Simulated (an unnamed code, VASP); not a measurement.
# NiSeS in two plane-wave programs, part 2 of 2

Aim: how closely do two programs agree when they are given the same cell, functional and k mesh? Of the first pair: The structure shown is the start of the unnamed-code relaxation below; VASP solves that cell, so the two are compared at the walk's first step.

VASP 6.6.1 and the unnamed code.

So far: Starting point; the unnamed code: relaxation, revPBE.

## Step 3: VASP: single point, revPBE, start cell, pair 1

Level of this step: revPBE, zero-moment start; plane waves and PAW (Se, Ni, S) (VASP).

The same cell, functional, mesh and smearing now go to VASP, with its own data sets.

Lines of VASP's logs that name or quote its potential files are left out.

File INCAR:

```
SYSTEM = NiSeS
PREC = Accurate
ENCUT = 520
EDIFF = 1E-06
NELM = 200
ISMEAR = -1
SIGMA = 0.05
LREAL = .FALSE.
ALGO = Normal
GGA = RE
NBANDS = 18
ISPIN = 2
MAGMOM = -0 0 0
LASPH = .TRUE.
LMAXMIX = 4
LORBIT = 11
LWAVE = .FALSE.
LCHARG = .FALSE.
ISIF = 2
LDIPOL = .TRUE.
IDIPOL = 3
DIPOL = 0.5 0.5 0.321
LVHAR = .TRUE.
GGA_COMPAT = .FALSE.
NELMDL = -8
```

File POSCAR:

```
NiSeS
1.0
    3.6583820000      0.0000000000      0.0000000000
    5.4875730000      3.1682520000      0.0000000000
    0.0000000000      0.0000000000     28.2601540000
Se Ni S
1 1 1
Direct
    0.0000000000      0.3333333333      0.3604636762
    0.0000000000      0.0000000000      0.3210074864
    0.0000000000      0.3333333333      0.2815512612
```

File KPOINTS:

```
Automatic mesh
0
Gamma
12 12 1
0 0 0
```

Potentials, in the order of the species: Se, Ni and S (PBE family, release 64).

Run with:

```console
mpirun -np 1 vasp_std
```

Numbers of over 12 decimals in the logs are rounded to 6 here.

The program printed:

```text
[banner, memory and clock lines left out]
running    1 mpi-ranks, on    1 nodes
 distrk:  each k-point on    1 cores,    1 groups
 distr:  one band on    1 cores,    1 groups

 POSCAR found type information on POSCAR SeNiS
 POSCAR found :  3 types and       3 ions
|                                                                             |
|               ----> ADVICE to this user running VASP <----                  |
|                                                                             |
|     You enforced a specific xc type in the INCAR file but a different       |
|     [... a line on the potential file left out ...]
|     I HOPE YOU KNOW WHAT YOU ARE DOING!                                     |
|                                                                             |

 LDA part: xc-table for (Slater+PW92), standard interpolation
 POSCAR, INCAR and KPOINTS ok, starting setup
 FFT: planning ... GRIDC
 FFT: planning ... GRID_SOFT
 FFT: planning ... GRID
 WAVECAR not read
 entering main loop
       N       E                     dE             d eps       ncg     rms          rms(c)
DAV:   1     0.153048950077E+03    0.15305E+03   -0.70751E+03  1368   0.869E+02
DAV:   2     0.843526076386E+01   -0.14461E+03   -0.13868E+03  1764   0.199E+02
DAV:   3    -0.125570464459E+02   -0.20992E+02   -0.20500E+02  1796   0.783E+01
DAV:   4    -0.132809516629E+02   -0.72391E+00   -0.71825E+00  1888   0.170E+01
DAV:   5    -0.132978780459E+02   -0.16926E-01   -0.16909E-01  1924   0.251E+00
DAV:   6    -0.132984673425E+02   -0.58930E-03   -0.58926E-03  2096   0.430E-01
DAV:   7    -0.132984798110E+02   -0.12469E-04   -0.12468E-04  2096   0.505E-02
DAV:   8    -0.132984800090E+02   -0.19795E-06   -0.19773E-06  1780   0.570E-03    0.140E+01
DAV:   9    -0.165517890908E+02   -0.32533E+01   -0.39709E+01  1492   0.919E+01    0.206E+01
DAV:  10    -0.125904942402E+02    0.39613E+01   -0.61125E+00  1740   0.684E+01    0.783E+00
DAV:  11    -0.129313583560E+02   -0.34086E+00   -0.78934E+00  1908   0.447E+01    0.864E+00
DAV:  12    -0.123056117294E+02    0.62575E+00   -0.49812E+00  1528   0.256E+01    0.121E+00
DAV:  13    -0.123148947510E+02   -0.92830E-02   -0.10958E-01  1622   0.262E+00    0.891E-01
DAV:  14    -0.123084410405E+02    0.64537E-02   -0.90433E-03  1886   0.113E+00    0.550E-01
[...]
DAV:  25    -0.122985211229E+02   -0.56739E-04   -0.33949E-06  1434   0.929E-03    0.845E-04
DAV:  26    -0.122985373584E+02   -0.16235E-04   -0.50853E-07  1504   0.260E-03    0.884E-04
DAV:  27    -0.122985553840E+02   -0.18026E-04   -0.89848E-07  1316   0.340E-03    0.626E-04
DAV:  28    -0.122985607007E+02   -0.53167E-05   -0.13116E-07  1404   0.141E-03    0.461E-04
DAV:  29    -0.122985664616E+02   -0.57609E-05   -0.23420E-07  1264   0.128E-03    0.184E-04
DAV:  30    -0.122985688301E+02   -0.23685E-05   -0.95785E-08  1348   0.773E-04    0.133E-04
DAV:  31    -0.122985698305E+02   -0.10005E-05   -0.22097E-08  1314   0.440E-04    0.139E-04
DAV:  32    -0.122985702218E+02   -0.39123E-06   -0.60743E-09  1348   0.380E-04
   1 F= -.12298570E+02 E0= -.12292868E+02  d E =-.114043E-01  mag=     0.0000
```

Hardware: 1 MPI rank of Intel Xeon Platinum 8559C (Emerald Rapids), shared host.

OUTCAR, selected parts (step 3):

```text
ion  position               nearest neighbor table
   1  0.000  0.333  0.360-   3 2.23   2 2.39   2 2.39   2 2.39
   2  0.000  0.000  0.321-   1 2.39   1 2.39   1 2.39   3 2.39   3 2.39   3 2.39
   3  0.000  0.333  0.282-   1 2.23   2 2.39   2 2.39   2 2.39

  LATTYP: Found a hexagonal cell.
 ALAT       =     3.6583822176
 C/A-ratio  =     7.7247680311

 Subroutine GETGRP returns: Found  6 space group operations
 (whereof  6 operations were pure point group operations)

The static configuration has the point symmetry C_3v.

 Found     19 irreducible k-points:

   k-points           NKPTS =     19   k-points in BZ     NKDIM =     19   number of bands    NBANDS=     18

   dimension x,y,z NGX =    28 NGY =   48 NGZ =  210
   dimension x,y,z NGXF=    56 NGYF=   96 NGZF=  420

   ENCUT  =  520.0 eV  38.22 Ry    6.18 a.u.   6.80 11.78 52.55*2*pi/ulx,y,z

   NELECT =      22.0000    total number of electrons

 k-points in reciprocal lattice and weights: Automatic mesh
   0.00000000  0.00000000  0.00000000       0.007
   0.08333333  0.00000000  0.00000000       0.042
   0.16666667  0.00000000  0.00000000       0.042
   0.25000000  0.00000000  0.00000000       0.042
   0.33333333  0.00000000  0.00000000       0.014
   0.41666667  0.00000000  0.00000000       0.042
   0.50000000  0.00000000  0.00000000       0.021
   0.00000000  0.08333333  0.00000000       0.042
   0.16666667  0.08333333  0.00000000       0.083
[...]
0.33333333  0.25000000  0.00000000       0.083
   0.00000000  0.33333333  0.00000000       0.042

 dipolmoment           0.000000      0.000000     -0.054094 electrons x Angstroem

 average (electrostatic) potential at core
       1 -62.1240       2 -93.8135       3 -95.0517

 E-fermi :  -1.9609

 spin component 1
 k-point     1 :       0.0000    0.0000    0.0000
  band No.  band energies     occupation
    ...
      6      -4.9927      1.00000
      7      -4.9927      1.00000
      8      -3.6380      1.00000
      9      -2.0496      0.85487
     10      -2.0496      0.85487
     11      -1.7926      0.03336
     12      -1.5913      0.00061
     13      -1.5913      0.00061
     14       0.0716      0.00000
     15       0.9796      0.00000
    ...

 k-point     2 :       0.0833    0.0000    0.0000
  band No.  band energies     occupation
    ...
      7      -5.1169      1.00000
      8      -3.7466      1.00000
      9      -2.6039      1.00000
     10      -2.3833      0.99979
     11      -2.3460      0.99955
     12      -1.6429      0.00173
     13      -1.4439      0.00003
     14       1.1685      0.00000
     15       1.2813      0.00000
     16       1.8218      0.00000
    ...

 k-point     3 :       0.1667    0.0000    0.0000
  band No.  band energies     occupation
    ...
      7      -5.3161      1.00000
      8      -4.0352      1.00000
      9      -3.3614      1.00000
     10      -3.2566      1.00000
     11      -2.9333      1.00000
     12      -1.6745      0.00324
     13      -0.8212      0.00000
     14       2.0521      0.00000
     15       2.6664      0.00000
     16       2.8195      0.00000
    ...

 k-point     4 :       0.2500    0.0000    0.0000
  band No.  band energies     occupation
    ...
      7      -5.3711      1.00000
      8      -4.2390      1.00000
      9      -3.9512      1.00000
     10      -3.8049      1.00000
     11      -3.1563      1.00000
     12      -1.8283      0.06578
     13      -0.2335      0.00000
     14       2.8474      0.00000
     15       3.8720      0.00000
     16       4.0995      0.00000
    ...

 k-point     5 :       0.3333    0.0000    0.0000
  band No.  band energies     occupation
    ...
      7      -5.3013      1.00000
      8      -4.2346      1.00000
      9      -4.1487      1.00000
     10      -4.0607      1.00000
     11      -3.1867      1.00000
     12      -1.9481      0.43626
     13      -0.0327      0.00000
     14       3.3873      0.00000
     15       3.6710      0.00000
     16       5.0405      0.00000
    ...

 k-point     6 :       0.4167    0.0000    0.0000
  band No.  band energies     occupation
    ...
      7      -5.4625      1.00000
      8      -4.2252      1.00000
      9      -4.0164      1.00000
     10      -3.8242      1.00000
     11      -3.2312      1.00000
     12      -1.7261      0.00904
     13      -0.1237      0.00000
     14       2.6520      0.00000
     15       3.1593      0.00000
     16       4.4973      0.00000
    ...

  Total        0.0610754      0.0610754      1.1563592     -0.0000000      0.0000000      0.0000000
  in kB        0.2987401      0.2987402      5.6561388     -0.0000000      0.0000000      0.0000000
  external PRESSURE =       2.0845397 kB  Pullay stress =       0.0000000 kB

  energy-cutoff  :      520.00
  volume of cell :      327.55
      direct lattice vectors                 reciprocal lattice vectors
     3.658382000  0.000000000  0.000000000     0.273344883 -0.473447188  0.000000000
     5.487573000  3.168252000  0.000000000     0.000000000  0.315631459  0.000000000
     0.000000000  0.000000000 28.260154000     0.000000000  0.000000000  0.035385511

 POSITION                                       TOTAL-FORCE (eV/Angst)
 -----------------------------------------------------------------------------------
      1.82919      1.05608     10.18676        -0.000000     -0.000000      0.696700
      0.00000      0.00000      9.07172         0.000000      0.000000     -0.349126
      1.82919      1.05608      7.95668        -0.000000     -0.000000     -0.347574
 -----------------------------------------------------------------------------------
    total drift:                               -0.000002     -0.000013      0.000256

  FREE ENERGIE OF THE ION-ELECTRON SYSTEM (eV)
  ---------------------------------------------------
  free  energy   TOTEN  =       -12.2985702218 eV

  energy  without entropy=      -12.2871659415  energy(sigma->0) =      -12.29286808

 vacuum level on the upper side and lower side of the slab         1.215         2.059

 total charge
# of ion       s       p       d       tot
------------------------------------------
    1        1.478   2.243   0.091   3.811
    2        0.383   0.474   8.440   9.297
    3        1.369   2.257   0.000   3.626
--------------------------------------------------
tot          3.231   4.973   8.531  16.734

 magnetization (x)
# of ion       s       p       d       tot
------------------------------------------
    1       -0.000  -0.000   0.000  -0.000
    2        0.000   0.000  -0.000  -0.000
    3        0.000   0.000   0.000   0.000
--------------------------------------------------
tot         -0.000   0.000  -0.000  -0.000

[... 4 further parts left out ...]
```

This run allows spin, but its moments start at zero, where symmetry between the spins tends to hold them, although Ni can carry a moment.

## Step 4: Differences

Known differences besides the potentials themselves: the unnamed code cuts the interaction across the vacuum, VASP repeats the sheet with a dipole correction (LDIPOL); the data sets hold 40 valence electrons in the unnamed code (on its default PAW (the set named soft_2) files) and 22 in VASP; the cutoff is 420 eV in the unnamed code and 520 eV in VASP; the unnamed code makes its cores anew for this functional, VASP keeps those of its PBE data sets. Total energies have different zeros and are not compared.

Forces (eV/Å; atoms numbered as in POSCAR):

```tsv
atom	unnamed code x, y, z	VASP x, y, z
Se1	0.000, 0.000, 0.745	0.000, 0.000, 0.697
Ni2	0.000, 0.000, -0.337	0.000, 0.000, -0.349
S3	0.000, 0.000, -0.408	0.000, 0.000, -0.348
```

The forces differ by 26 meV/Å r.m.s., which is 9.2 % of the r.m.s. force of 0.284 eV/Å (both taken over all components). Moments aren't recorded for both runs of this pair, so they may hold unlike magnetic states. Where the cell holds vacuum, a pressure given here is an average over it and none of the material.

## Step 5: unnamed code: relaxation, revPBE

This run makes the geometry at which the two programs are then compared.

The structure compared here is the end of the unnamed-code relaxation.

This is the run of step 2 again, met here at its other cell.

## Step 6: VASP: single point, revPBE, relaxed cell, pair 2

The same cell, functional, mesh and smearing now go to VASP, with its own data sets.

INCAR is that of step 3.

File POSCAR:

```
NiSeS
1.0
    3.5699319637      0.0000000056      0.0000000000
    5.3548979407      3.0916517789      0.0000000000
    0.0000000000      0.0000000000     28.2601542269
Se Ni S
1 1 1
Direct
    0.0000000000      0.3333333333      0.3642325196
    0.0000000000      0.0000000000      0.3177645210
    0.0000000000      0.3333333333      0.2810253630
```

KPOINTS is that of step 3.

Run with:

```console
mpirun -np 1 vasp_std
```

The program printed:

```text
[banner, memory and clock lines left out]
running    1 mpi-ranks, on    1 nodes
[...]
[... a notice as in an earlier step ...]

 LDA part: xc-table for (Slater+PW92), standard interpolation
 POSCAR, INCAR and KPOINTS ok, starting setup
[...]
entering main loop
       N       E                     dE             d eps       ncg     rms          rms(c)
DAV:   1     0.151740168073E+03    0.15174E+03   -0.71456E+03  1368   0.874E+02
DAV:   2     0.714597781089E+01   -0.14459E+03   -0.13824E+03  1820   0.202E+02
DAV:   3    -0.129447060703E+02   -0.20091E+02   -0.19648E+02  1788   0.776E+01
DAV:   4    -0.135842640018E+02   -0.63956E+00   -0.63574E+00  1904   0.165E+01
[...]
DAV:  31    -0.123427270485E+02   -0.17872E-05   -0.61194E-08  1324   0.114E-03    0.364E-04
DAV:  32    -0.123427283250E+02   -0.12765E-05   -0.42747E-08  1312   0.704E-04    0.318E-04
DAV:  33    -0.123427287817E+02   -0.45670E-06   -0.94729E-09  1364   0.394E-04
   1 F= -.12342729E+02 E0= -.12335145E+02  d E =-.151676E-01  mag=    -0.0000
```

OUTCAR, selected parts (step 6):

```text
  Total        0.0220267      0.0220267     -0.1159407     -0.0000000      0.0000000      0.0000000
  in kB        0.1131451      0.1131451     -0.5955545     -0.0000000      0.0000000      0.0000000
  external PRESSURE =      -0.1230881 kB  Pullay stress =       0.0000000 kB

 POSITION                                       TOTAL-FORCE (eV/Angst)
 -----------------------------------------------------------------------------------
      1.78497      1.03055     10.29327         0.000000     -0.000000     -0.040190
      0.00000      0.00000      8.98007        -0.000000      0.000000     -0.010904
      1.78497      1.03055      7.94182        -0.000000      0.000000      0.051094
 -----------------------------------------------------------------------------------
    total drift:                                0.000006      0.000009      0.000254

  FREE ENERGIE OF THE ION-ELECTRON SYSTEM (eV)
  ---------------------------------------------------
  free  energy   TOTEN  =       -12.3427287817 eV

  energy  without entropy=      -12.3275611469  energy(sigma->0) =      -12.33514496

 magnetization (x)
# of ion       s       p       d       tot
------------------------------------------
    1        0.000  -0.000  -0.000  -0.000
    2        0.000   0.000   0.000   0.000
    3        0.000   0.000   0.000   0.000
--------------------------------------------------
tot          0.000  -0.000   0.000   0.000

[... 1 part as in an earlier step ...]

[... 2 further parts left out ...]
[key lines of the parts left out:]
E-fermi :  -2.1989
```

## Step 7: Comparison

What differs besides the data sets and the points named for the pairs above, as far as they apply: the data sets hold 40 valence electrons in the unnamed code (on its default PAW (the set named soft_2) files) and 22 in VASP. Total energies have different zeros and are not compared.

Forces (eV/Å; atoms numbered as in POSCAR):

```tsv
atom	unnamed code x, y, z	VASP x, y, z
Se1	0.000, 0.000, 0.000	0.000, 0.000, -0.040
Ni2	0.000, 0.000, 0.008	0.000, 0.000, -0.011
S3	0.000, 0.000, -0.009	0.000, 0.000, 0.051
```

The forces differ by 25 meV/Å r.m.s., where the r.m.s. force is 0.004 eV/Å in the unnamed code and 0.022 eV/Å in VASP: the atoms lie near their places of rest in the unnamed code, so a percentage would say little (all taken over all components). Where the cell holds vacuum, a pressure given here is an average over it and none of the material.

## Step 8: What came out

```json
{"r.m.s. force difference (single point, revPBE, start cell, pair 1)": "9.2 % of the r.m.s. force", "r.m.s. force difference (single point, revPBE, relaxed cell, pair 2)": "25 meV/Å"}
```

What this shows: The r.m.s. force difference is 9.2 % of the r.m.s. force (single point, revPBE, start cell, pair 1), beyond the 3 % picked in this series as the mark of a large difference. The data sets hold unlike numbers of valence electrons (40 in the unnamed code and 22 in VASP), so part of the differences may come from the potentials. What causes the difference of the single point, revPBE, start cell, pair 1 pair stays open here. What causes the difference of the single point, revPBE, relaxed cell, pair 2 pair stays open here. How closely two codes agree says nothing of how well the functional describes the real material.

[Lines on the potential files, build, host, timing and source positions are cut from VASP's logs without a mark.]

[Logs are printed without paths, hosts, clocks, repeated set-up lines and the standing remarks that a program may print on its own settings, such as how far it seeks lower states.]

[Hosts, paths, dates, database ids (printed as entryN), source tags and the programs' standing remarks are cut or masked in the printed files.]

[VASP runs that did not converge can be left out without a line of their own.]
